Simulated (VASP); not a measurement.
**Lattice of FeCO3 (Siderite) across functionals and dispersion corrections**

Aim: relax FeCO3 (Siderite) at several levels and hold each cell against experiment. The levels: LDA, PBEsol, r2SCAN, r2SCAN + rVV10, BLYP + D3(BJ) and AM05. The start is a cell from a database of measured crystal structures.

Main program and level: VASP 6.6.1; LDA, spin-polarised from a ferromagnetic start; plane waves and PAW (Fe, C, O), in the first sound run; inputs show where later runs differ.

**1. The starting structure**

Before any relaxation, the start is as follows. The structure is trigonal, space group R-3c (No. 167). Conventional cell: a = 4.689 Å, b = 4.689 Å, c = 15.373 Å, α = 90.00°, β = 90.00°, γ = 120.00°. Fe has 6 O at 2.14 Å nearest. Nearest to C lie 3 O at 1.29 Å. Nearest to O lie 1 C at 1.29 Å and 2 Fe at 2.14 Å. Farther neighbours and most contacts between anions are not listed.

As a file:

```cif
data_structure
_symmetry_space_group_name_H-M 'P 1'
_symmetry_Int_Tables_number 1
_cell_length_a 4.6887
_cell_length_b 4.6887
_cell_length_c 5.7954
_cell_angle_alpha 113.861
_cell_angle_beta 113.861
_cell_angle_gamma 60.000
_cell_volume 97.56
loop_
_atom_site_label
_atom_site_type_symbol
_atom_site_fract_x
_atom_site_fract_y
_atom_site_fract_z
_atom_site_occupancy
Fe1 Fe 0.00000 0.00000 0.00000 1
Fe2 Fe 0.50000 0.50000 0.50000 1
C3 C 0.25000 0.25000 0.75000 1
C4 C 0.75000 0.75000 0.25000 1
O5 O 0.52430 0.97570 0.75000 1
O6 O 0.25000 0.52430 0.75000 1
O7 O 0.97570 0.25000 0.75000 1
O8 O 0.47570 0.02430 0.25000 1
O9 O 0.75000 0.47570 0.25000 1
O10 O 0.02430 0.75000 0.25000 1
```

**2. Relaxation with LDA**

The start need not lie at this functional's minimum. ISIF = 3 frees volume, shape and positions, and EDIFFG sets the threshold on forces and stress at which the search stops. LDA, the lowest rung, knows the local density alone.

Input file INCAR:

```
SYSTEM = FeCO3
PREC = Accurate
ENCUT = 560
EDIFF = 1E-06
NELM = 100
ISMEAR = -1
SIGMA = 0.05
LREAL = .FALSE.
ALGO = Normal
GGA = CA
NBANDS = 49
ISPIN = 2
MAGMOM = 3 3 0 0 0 0 0 0 0 0
LASPH = .TRUE.
LMAXMIX = 4
LORBIT = 11
LWAVE = .FALSE.
LCHARG = .FALSE.
KPAR = 8
IBRION = 2
NSW = 60
ISIF = 3
EDIFFG = -0.01
```

Input file POSCAR:

```
FeCO3
1.0
    2.3443500000      4.0605333107      0.0000000000
   -2.3443500000      4.0605333107      0.0000000000
    0.0000000000     -2.7070222071      5.1243333333
Fe C O
2 2 6
Direct
    0.0000000000      0.0000000000      0.0000000000
    0.5000000000      0.5000000000      0.5000000000
    0.2500000000      0.2500000000      0.7500000000
    0.7500000000      0.7500000000      0.2500000000
    0.5243000000      0.9757000000      0.7500000000
    0.2500000000      0.5243000000      0.7500000000
    0.9757000000      0.2500000000      0.7500000000
    0.4757000000      0.0243000000      0.2500000000
    0.7500000000      0.4757000000      0.2500000000
    0.0243000000      0.7500000000      0.2500000000
```

Input file KPOINTS:

```
Automatic mesh
0
Gamma
6 6 6
0 0 0
```

The projector-augmented-wave data sets are Fe, C and O (PBE family, release 64).

The run is started by

```bash
mpirun -np 8 vasp_std
```

Log:

```text
[banner, memory and clock lines left out]
running    8 mpi-ranks, on    1 nodes
 distrk:  each k-point on    1 cores,    8 groups
 distr:  one band on    1 cores,    1 groups

 POSCAR found type information on POSCAR FeC O
 POSCAR found :  3 types and      10 ions
|                                                                             |
|           W    W    AA    RRRRR   N    N  II  N    N   GGGG   !!!           |
|           W    W   A  A   R    R  NN   N  II  NN   N  G    G  !!!           |
|           W    W  A    A  R    R  N N  N  II  N N  N  G       !!!           |
|           W WW W  AAAAAA  RRRRR   N  N N  II  N  N N  G  GGG   !            |
|           WW  WW  A    A  R   R   N   NN  II  N   NN  G    G                |
|           W    W  A    A  R    R  N    N  II  N    N   GGGG   !!!           |
|                                                                             |
|     For optimal performance we recommend to set                             |
|       NCORE = 2 up to number-of-cores-per-socket                            |
|     NCORE specifies how many cores store one orbital (NPAR=cpu/NCORE).      |
|     This setting can greatly improve the performance of VASP for DFT.       |
|     The default, NCORE=1 might be grossly inefficient on modern             |
|     multi-core architectures or massively parallel machines. Do your        |
|     Unfortunately you need to use the default for GW and RPA                |
|     calculations (for HF NCORE is supported but not extensively tested      |
|     yet).                                                                   |
|                                                                             |

|                                                                             |
|               ----> ADVICE to this user running VASP <----                  |
|                                                                             |
|     You enforced a specific xc type in the INCAR file but a different       |
|     [... a line on the potential file left out ...]
|     I HOPE YOU KNOW WHAT YOU ARE DOING!                                     |
|                                                                             |

 LDA part: xc-table for (Slater(with rela. corr.)+CA(PZ))
 , standard interpolation
 POSCAR, INCAR and KPOINTS ok, starting setup
 FFT: planning ... GRIDC
 FFT: planning ... GRID_SOFT
 FFT: planning ... GRID
 WAVECAR not read
 entering main loop
       N       E                     dE             d eps       ncg     rms          rms(c)
DAV:   1     0.670481133577E+03    0.67048E+03   -0.29048E+04  6296   0.141E+03
DAV:   2    -0.583184715618E+01   -0.67631E+03   -0.60750E+03  6702   0.384E+02
DAV:   3    -0.896714721918E+02   -0.83840E+02   -0.78545E+02  7143   0.152E+02
DAV:   4    -0.930402047423E+02   -0.33687E+01   -0.32992E+01  8198   0.315E+01
DAV:   5    -0.931652166711E+02   -0.12501E+00   -0.12480E+00  8480   0.585E+00    0.296E+01
DAV:   6    -0.927527145894E+02    0.41250E+00   -0.12473E+02  9120   0.739E+01    0.547E+01
DAV:   7    -0.843888786802E+02    0.83638E+01   -0.48986E+01  8216   0.980E+01    0.140E+01
DAV:   8    -0.845876652929E+02   -0.19879E+00   -0.42512E+00  7560   0.893E+00    0.692E+00
DAV:   9    -0.843903694235E+02    0.19730E+00   -0.67838E-01  9757   0.811E+00    0.317E+00
DAV:  10    -0.843967011024E+02   -0.63317E-02   -0.24382E-01  9544   0.270E+00    0.211E+00
DAV:  11    -0.843810413109E+02    0.15660E-01   -0.62513E-02  9180   0.164E+00    0.140E+00
DAV:  12    -0.843698843342E+02    0.11157E-01   -0.88848E-02  9352   0.144E+00    0.101E+00
DAV:  13    -0.843801368638E+02   -0.10253E-01   -0.46353E-02  8983   0.892E-01    0.987E-01
DAV:  14    -0.843767539069E+02    0.33830E-02   -0.13038E-02  9214   0.891E-01    0.355E-01
DAV:  15    -0.843754359488E+02    0.13180E-02   -0.18966E-03  9010   0.536E-01    0.138E-01
DAV:  16    -0.843753214153E+02    0.11453E-03   -0.64653E-04  9911   0.268E-01    0.378E-02
DAV:  17    -0.843753207622E+02    0.65319E-06   -0.87921E-05  8717   0.499E-02    0.175E-02
DAV:  18    -0.843753195834E+02    0.11788E-05   -0.67971E-06  7702   0.179E-02    0.982E-03
DAV:  19    -0.843753193774E+02    0.20594E-06   -0.12927E-06  5247   0.137E-02
   1 F= -.84375319E+02 E0= -.84323167E+02  d E =-.843753E+02  mag=     7.9999
 curvature:   0.00 expect dE= 0.000E+00 dE for cont linesearch  0.000E+00
 trial: gam= 0.00000 g(F)=  0.104E+00 g(S)=  0.307E+00 ort = 0.000E+00 (trialstep = 0.100E+01)
 search vector abs. value=  0.411E+00
 bond charge predicted
       N       E                     dE             d eps       ncg     rms          rms(c)
DAV:   1    -0.864250511481E+02   -0.20497E+01   -0.63832E+01  6857   0.475E+01    0.104E+01
DAV:   2    -0.847581583968E+02    0.16669E+01   -0.50903E+00  7879   0.125E+01    0.492E+00
DAV:   3    -0.846484375870E+02    0.10972E+00   -0.42677E-01  8499   0.428E+00    0.266E+00
DAV:   4    -0.846324050019E+02    0.16033E-01   -0.70185E-02  9378   0.172E+00    0.138E+00
DAV:   5    -0.846226908348E+02    0.97142E-02   -0.87783E-03  9529   0.803E-01    0.660E-01
DAV:   6    -0.846233726239E+02   -0.68179E-03   -0.27025E-02  8670   0.437E-01    0.483E-01
DAV:   7    -0.846239910057E+02   -0.61838E-03   -0.24964E-03  9115   0.349E-01    0.414E-01
DAV:   8    -0.846226638053E+02    0.13272E-02   -0.19322E-03  9238   0.289E-01    0.160E-01
DAV:   9    -0.846225368837E+02    0.12692E-03   -0.12223E-03  9361   0.881E-02    0.455E-02
DAV:  10    -0.846225334763E+02    0.34075E-05   -0.36439E-05  9270   0.447E-02    0.208E-02
DAV:  11    -0.846225331688E+02    0.30749E-06   -0.59343E-06  7373   0.192E-02
   2 F= -.84622533E+02 E0= -.84577376E+02  d E =-.247214E+00  mag=     8.0000
[... from here on, the cycles between the ionic steps are left out ...]
   3 F= -.84629061E+02 E0= -.84585195E+02  d E =-.253742E+00  mag=     8.0000
   4 F= -.84592856E+02 E0= -.84549476E+02  d E =0.362050E-01  mag=     8.0000
   5 F= -.84634723E+02 E0= -.84590972E+02  d E =-.566204E-02  mag=     8.0000
   6 F= -.84642359E+02 E0= -.84598811E+02  d E =-.763621E-02  mag=     8.0000
   7 F= -.84653023E+02 E0= -.84610331E+02  d E =-.182998E-01  mag=     8.0000
   8 F= -.84653072E+02 E0= -.84610443E+02  d E =-.183489E-01  mag=     8.0000
   9 F= -.84653074E+02 E0= -.84610532E+02  d E =-.183510E-01  mag=     8.0000
  10 F= -.84653081E+02 E0= -.84610640E+02  d E =-.694218E-05  mag=     8.0000
  11 F= -.84653108E+02 E0= -.84610590E+02  d E =-.337907E-04  mag=     8.0000
 curvature:  -0.39 expect dE=-0.543E-04 dE for cont linesearch -0.640E-06
 trial: gam= 1.25945 g(F)=  0.254E-04 g(S)=  0.113E-03 ort = 0.126E-04 (trialstep = 0.397E+00)
 search vector abs. value=  0.323E-03
 bond charge predicted
       N       E                     dE             d eps       ncg     rms          rms(c)
DAV:   1    -0.846533758746E+02   -0.26748E-03   -0.57337E-03  8121   0.513E-01    0.124E-01
DAV:   2    -0.846531404568E+02    0.23542E-03   -0.60568E-04  7587   0.153E-01    0.688E-02
DAV:   3    -0.846531297547E+02    0.10702E-04   -0.46201E-05  8189   0.396E-02    0.378E-02
DAV:   4    -0.846531265992E+02    0.31555E-05   -0.51488E-06  8149   0.205E-02    0.168E-02
DAV:   5    -0.846531255884E+02    0.10108E-05   -0.19672E-06  4810   0.824E-03    0.619E-03
DAV:   6    -0.846531253509E+02    0.23757E-06   -0.59365E-07  3901   0.910E-03
  12 F= -.84653125E+02 E0= -.84610672E+02  d E =-.175020E-04  mag=     8.0000
 trial-energy change:   -0.000018  1 .order   -0.000022   -0.000061    0.000018
 step:   0.2813(harm=  0.3070)  dis= 0.00008  next Energy=   -84.653128 (dE=-0.202E-04)
 reached required accuracy - stopping structural energy minimisation
```

Wall time 20 min (8 MPI ranks of AMD EPYC 7571, shared host); peak memory 3.1 GiB.

Lines that name or quote the potential files are left out of all logs, and their timing lines are given in words.

Parts of OUTCAR (step 2):

```text
ion  position               nearest neighbor table
   1  0.000  0.000  0.000-   7 2.14  10 2.14   8 2.14   5 2.14   9 2.14   6 2.14
   2  0.500  0.500  0.500-   6 2.14   9 2.14   8 2.14   5 2.14   7 2.14  10 2.14
   3  0.250  0.250  0.750-   6 1.29   7 1.29   5 1.29
   4  0.750  0.750  0.250-   9 1.29  10 1.29   8 1.29
   5  0.524  0.976  0.750-   3 1.29   2 2.14   1 2.14
   6  0.250  0.524  0.750-   3 1.29   2 2.14   1 2.14
   7  0.976  0.250  0.750-   3 1.29   1 2.14   2 2.14
   8  0.476  0.024  0.250-   4 1.29   2 2.14   1 2.14
   9  0.750  0.476  0.250-   4 1.29   2 2.14   1 2.14
  10  0.024  0.750  0.250-   4 1.29   1 2.14   2 2.14

  LATTYP: Found a trigonal (rhomboedric) cell.
 ALAT       =     5.7954086431
 COS(alpha) =     0.6727295694

 Subroutine GETGRP returns: Found 12 space group operations
 (whereof  6 operations were pure point group operations)

The static configuration has the point symmetry S_6 .
 The point group associated with its full space group is D_3d.

 Found     32 irreducible k-points:

   k-points           NKPTS =     32   k-points in BZ     NKDIM =     32   number of bands    NBANDS=     49

   dimension x,y,z NGX =    36 NGY =   36 NGZ =   48
   dimension x,y,z NGXF=    72 NGYF=   72 NGZF=   96

   ENCUT  =  560.0 eV  41.16 Ry    6.42 a.u.   9.05  9.05 11.18*2*pi/ulx,y,z

   NELECT =      60.0000    total number of electrons

 k-points in reciprocal lattice and weights: Automatic mesh
   0.00000000  0.00000000  0.00000000       0.005
   0.16666667  0.00000000  0.00000000       0.028
   0.33333333 -0.00000000  0.00000000       0.028
   0.50000000 -0.00000000  0.00000000       0.014
   0.16666667  0.16666667  0.00000000       0.028
   0.33333333  0.16666667  0.00000000       0.056
   0.50000000  0.16666667 -0.00000000       0.056
  -0.33333333  0.16666667 -0.00000000       0.056
  -0.16666667  0.16666667  0.00000000       0.028
[...]
0.33333333  0.16666667  0.33333333       0.028
   0.00000000  0.00000000  0.50000000       0.005

 average (electrostatic) potential at core
       1 -44.2094       2 -44.2094       3 -53.9531       4 -53.9531       5 -71.9050
       6 -71.9050       7 -71.9050       8 -71.9050       9 -71.9050      10 -71.9050

 E-fermi :   5.1847

 spin component 1
 k-point     1 :       0.0000    0.0000    0.0000
  band No.  band energies     occupation
    ...
     30       2.6411      1.00000
     31       3.4903      1.00000
     32       3.4903      1.00000
     33       4.6624      0.99997
     34       4.6624      0.99997
     35       7.3194      0.00000
     36       8.0705      0.00000
     37       8.2622      0.00000
     38      12.5370      0.00000
     39      14.6514      0.00000
    ...

 k-point     2 :       0.1667    0.0000    0.0000
  band No.  band energies     occupation
    ...
     30       2.6682      1.00000
     31       3.4953      1.00000
     32       3.5564      1.00000
     33       4.5395      1.00000
     34       4.5618      1.00000
     35       7.5530      0.00000
     36       8.0050      0.00000
     37       8.7874      0.00000
     38      12.9233      0.00000
     39      13.8629      0.00000
    ...

 k-point     3 :       0.3333   -0.0000    0.0000
  band No.  band energies     occupation
    ...
     30       2.7386      1.00000
     31       3.6750      1.00000
     32       3.7808      1.00000
     33       4.2951      1.00000
     34       4.3725      1.00000
     35       7.8820      0.00000
     36       7.9275      0.00000
     37       9.9419      0.00000
     38      12.5436      0.00000
     39      13.0250      0.00000
    ...

 k-point     4 :       0.5000   -0.0000    0.0000
  band No.  band energies     occupation
    ...
     30       2.7264      1.00000
     31       4.0158      1.00000
     32       4.0158      1.00000
     33       4.0726      1.00000
     34       4.0726      1.00000
     35       7.9522      0.00000
     36       7.9522      0.00000
     37      11.2137      0.00000
     38      11.2137      0.00000
     39      12.8620      0.00000
    ...

 k-point     5 :       0.1667    0.1667    0.0000
  band No.  band energies     occupation
    ...
     30       2.7220      1.00000
     31       3.5045      1.00000
     32       3.5600      1.00000
     33       4.4518      1.00000
     34       4.5793      0.99999
     35       7.5460      0.00000
     36       7.9923      0.00000
     37       8.9122      0.00000
     38      12.8476      0.00000
     39      13.7180      0.00000
    ...

 k-point     6 :       0.3333    0.1667    0.0000
  band No.  band energies     occupation
    ...
     30       2.7735      1.00000
     31       3.5310      1.00000
     32       3.7869      1.00000
     33       4.1991      1.00000
     34       4.4988      1.00000
     35       7.8340      0.00000
     36       7.9764      0.00000
     37       9.7765      0.00000
     38      12.8465      0.00000
     39      13.0438      0.00000
    ...

  Total        0.0196407      0.0196407      0.0284528      0.0000000      0.0000000      0.0000000
  in kB        0.3513243      0.3513243      0.5089511      0.0000000      0.0000000      0.0000000
  external PRESSURE =       0.4038665 kB  Pullay stress =       0.0000000 kB

  energy-cutoff  :      560.00
  volume of cell :       89.57
      direct lattice vectors                 reciprocal lattice vectors
     2.318034878  4.014954183 -0.000000000     0.215699947  0.124534422  0.069270815
    -2.318034878  4.014954183 -0.000000000    -0.215699947  0.124534422  0.069270815
     0.000000000 -2.676636122  4.812031372    -0.000000000  0.000000000  0.207812444

 POSITION                                       TOTAL-FORCE (eV/Angst)
 -----------------------------------------------------------------------------------
     -0.00000     -2.67664      4.81203         0.000000     -0.000000     -0.000000
      0.00000      2.67664      2.40602         0.000000      0.000000     -0.000000
      0.00000      0.00000      3.60902         0.000000     -0.000000      0.000000
      0.00000      5.35327      1.20301         0.000000     -0.000000     -0.000000
     -1.02877      4.01495      3.60902         0.001511      0.000000      0.000000
     -0.64463      1.11654      3.60902        -0.000755      0.001309     -0.000000
      1.67340      2.89842      3.60902        -0.000755     -0.001309      0.000000
      1.02877      1.33832      1.20301        -0.001511     -0.000000     -0.000000
      0.64463      4.23674      1.20301         0.000755     -0.001309      0.000000
     -1.67340      2.45486      1.20301         0.000755      0.001309     -0.000000
 -----------------------------------------------------------------------------------
    total drift:                                0.000000      0.000000      0.000000

  FREE ENERGIE OF THE ION-ELECTRON SYSTEM (eV)
  ---------------------------------------------------
  free  energy   TOTEN  =       -84.6531253509 eV

  energy  without entropy=      -84.5682191116  energy(sigma->0) =      -84.61067223

 reached required accuracy - stopping structural energy minimisation

 total charge
# of ion       s       p       d       tot
------------------------------------------
    1        0.298   0.402   6.125   6.824
    2        0.298   0.402   6.125   6.824
    3        0.834   1.727   0.000   2.561
    4        0.834   1.727   0.000   2.561
    5        1.547   3.590   0.000   5.138
    6        1.547   3.590   0.000   5.138
    7        1.547   3.590   0.000   5.138
    8        1.547   3.590   0.000   5.138
    9        1.547   3.590   0.000   5.138
   10        1.547   3.590   0.000   5.138
--------------------------------------------------
tot         11.547  25.799  12.250  49.595

 magnetization (x)
# of ion       s       p       d       tot
------------------------------------------
    1        0.012   0.016   3.514   3.542
    2        0.012   0.016   3.514   3.542
    3        0.002   0.016   0.000   0.018
    4        0.002   0.016   0.000   0.018
    5        0.012   0.089   0.000   0.102
    6        0.012   0.089   0.000   0.102
    7        0.012   0.089   0.000   0.102
    8        0.012   0.089   0.000   0.102
    9        0.012   0.089   0.000   0.102
   10        0.012   0.089   0.000   0.102
--------------------------------------------------
tot          0.103   0.599   7.028   7.729

[... 6 further parts left out ...]
```

CONTCAR:

```
FeCO3
   1.00000000000000
     2.3180348782323441    4.0149541827919011   -0.0000000000015939
    -2.3180348782323441    4.0149541827919011   -0.0000000000015939
     0.0000000000000000   -2.6766361218303483    4.8120313719067003
  Fe              C               O
     2     2     6
Direct
     0.0000000000000000    0.0000000000000000    1.0000000000000000
     0.5000000000000000    0.5000000000000000    0.5000000000000000
     0.2500000000000000    0.2500000000000000    0.7500000000000000
     0.7500000000000000    0.7500000000000000    0.2500000000000000
     0.5280945726297974    0.9719054273702026    0.7500000000000000
     0.2499999999999999    0.5280945726297974    0.7500000000000003
     0.9719054273702026    0.2500000000000002    0.7499999999999997
     0.4719054273702024    0.0280945726297976    0.2500000000000000
     0.7500000000000001    0.4719054273702025    0.2499999999999996
     0.0280945726297974    0.7499999999999999    0.2500000000000003
```

The magnetic state follows from one typed start and may not be the lowest. The PAW data sets were made with PBE, though LDA sets exist; this is a small mismatch. After so large a change of volume the plane waves of the start cell no longer fit, so the final stress carries a basis-set error. The run keeps the 12 symmetry operations of its start, so it cannot find a distortion of lower symmetry.

(Part 1 of 4 ends here.)

[Lines on the potential files, build, host, timing and source positions are cut from VASP's logs without a mark.]

[Logs are printed without paths, hosts, clocks, repeated set-up lines and the standing remarks that a program may print on its own settings, such as how far it seeks lower states.]

[Hosts, paths, dates, database ids (printed as entryN), source tags and the programs' standing remarks are cut or masked in the printed files.]

[A measured line is paired with the nearest computed mode of its activity, which favours agreement.]

[In band tables of VASP the shares of atoms and orbitals are scaled to a sum of 1 inside the atoms' spheres.]
